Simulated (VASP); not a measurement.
# Ta2Se: pressure against volume, fitted and tested on a withheld row

System: Ta2Se, 4 Ta and 2 Se in the cell, space group P4/nmm. From the study “A VASP study of Ta2Se (r2SCAN): structure first, properties next”.

Method: r2SCAN; plane waves and PAW (Ta_pv, Se) (VASP 6.6.1). Settings shared by all rows: PAW datasets (Ta_pv, Se), PAW release PBE 64, 7×7×3 k-mesh, ENCUT 400 eV, ISMEAR 0, SIGMA 0.05 eV. Spin-orbit coupling is left out, and with elements this heavy it would split and shift bands near the Fermi level. The k-sampling is coarse for a metal, so the Fermi level, pressures and the shape of the cell carry errors. Modes at Γ alone can't show that the crystal is stable at other wave vectors. The bonds form layers, and without a dispersion term the spacing between them, and what depends on it, is unreliable. No search among competing phases was made, and a listed structure need not be the one stable at ambient conditions. All values are for a static lattice at zero temperature.

Each row is one run; the cell is scaled evenly and the fractional positions agree within 0.0002.

The table, with one value held back:

| volume (Å³/atom) | pressure (GPa) |
| --- | --- |
| 18.396 | 11.78 |
| 18.788 | 7.45 |
| 19.179 | ? |
| 19.57 | 0.02 |
| 19.962 | -3.17 |
| 20.353 | -6.04 |
| 20.745 | -8.63 |

Q: Fit the rows given and predict the pressure at volume = 19.179 Å³/atom.

**Law.** The bulk modulus is B = −dP/d ln V, and it changes with volume, so the pressure is fitted as a parabola in u = ln(V/19.57). In symbols, P = c0 + c1 u + c2 u², with pressure in GPa.

**Fit.** Least squares on 6 rows gives c0 = 0.024071, c1 = -168.423 and c2 = 346.128.

| volume (Å³/atom) | u | computed | fit | computed − fit |
| --- | --- | --- | --- | --- |
| 18.396 | -0.061865 | 11.78 | 11.768 | 0.012 |
| 18.788 | -0.040779 | 7.45 | 7.468 | -0.018 |
| 19.57 | 0 | 0.02 | 0.024 | -0.004 |
| 19.962 | 0.019833 | -3.17 | -3.180 | 0.010 |
| 20.353 | 0.039231 | -6.04 | -6.051 | 0.011 |
| 20.745 | 0.058307 | -8.63 | -8.619 | -0.011 |

At V = 19.57, where u = 0, the slope gives B = −dP/d ln V = 168 GPa. The fit crosses zero pressure at u = 1.4e-4, V = 19.57 Å³/atom.

Shape and fractional positions are held, so this modulus can lie above that of a cell free to relax.

**Prediction.** At volume = 19.179 Å³/atom, u = -0.020182, so the law predicts 3.564 GPa. The computed value is 3.54 GPa, 0.024 below the prediction (0.7 % of it). The row lies between fitted rows, so this is an interpolation. The miss is 2.1 times the rms residual of the fit, 0.012.

Wall times in the study that this comes from, which may hold more runs than are used here (VASP, SCF, r2SCAN, Ta2Se, 6 atoms, k-mesh 7×7×3, cutoff 400 eV): 5 runs, 24 to 25 s each, on 4 MPI ranks of Intel Xeon 6975P-C (Granite Rapids), shared host.

[Hosts, paths, dates, database ids (printed as entryN), source tags and the programs' standing remarks are cut or masked in the printed files.]

[A measured line is paired with the nearest computed mode of its activity, which favours agreement.]

[In band tables of VASP the shares of atoms and orbitals are scaled to a sum of 1 inside the atoms' spheres.]
